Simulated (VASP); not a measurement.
# SbAs under changes of volume

One of the cells (25.854 Å³/atom); the others are scaled copies at fixed shape and fractional positions:

```
Sb As
1.0
     2.02608    1.16976    3.63626
    -2.02608    1.16976    3.63626
     0.00000   -2.33952    3.63626
Sb As
1 1
Direct
  0.50000 0.50000 0.50000
  0.00000 0.00000 0.00000
```

Measurements of this composition are mostly on another form, of space group No. 160.

- Program: VASP 6.6.1
- Functional: PBE
- Potentials or basis: VASP PAW PBE potentials, release 64 (Sb, As)
- Cutoff: 520 eV
- k mesh: 8 × 8 × 8
- Occupations: fermi-dirac, width 0.05 eV
- Spin: no spin polarisation

| volume (Å³/atom) | energy over the lowest point (meV/atom) | pressure (GPa) |
| --- | --- | --- |
| 23.826 | 9.68 | 3.2 |
| 24.333 | 2.36 | 1.5 |
| 24.840 | 0.00 | 0.1 |
| 25.854 | ? | ? |
| 26.361 | 17.39 | -3.4 |
| 26.868 | 29.85 | -4.4 |

What does the run at 25.854 Å³/atom give?

Energy over the lowest point 8.00 meV/atom; pressure -2.4 GPa.

Worked out: A Birch-Murnaghan fit of order 3 (a polynomial in V^(-2/3)) to the other rows has its minimum at 24.85 Å³/atom with B0 = V·E''(V) = 68 GPa and B' = 4.9 at fixed shape and positions, which overstates the stiffness. It gives 7.99 meV/atom at 25.854 Å³/atom, against the run's 8.00, and -dE/dV = -2.4 GPa, against -2.4.

Energies are extrapolated to zero smearing.

Timing: 6 timed runs behind this (PBE equation of state; inputs of 2 atoms) took 16 to 29 s of wall time each (median 19 s), on one MPI rank of Intel Xeon 6975P-C (Granite Rapids). Launch command: `mpirun -np 1 vasp_std > vasp.out`. The hosts were shared with other jobs, which can slow a run.
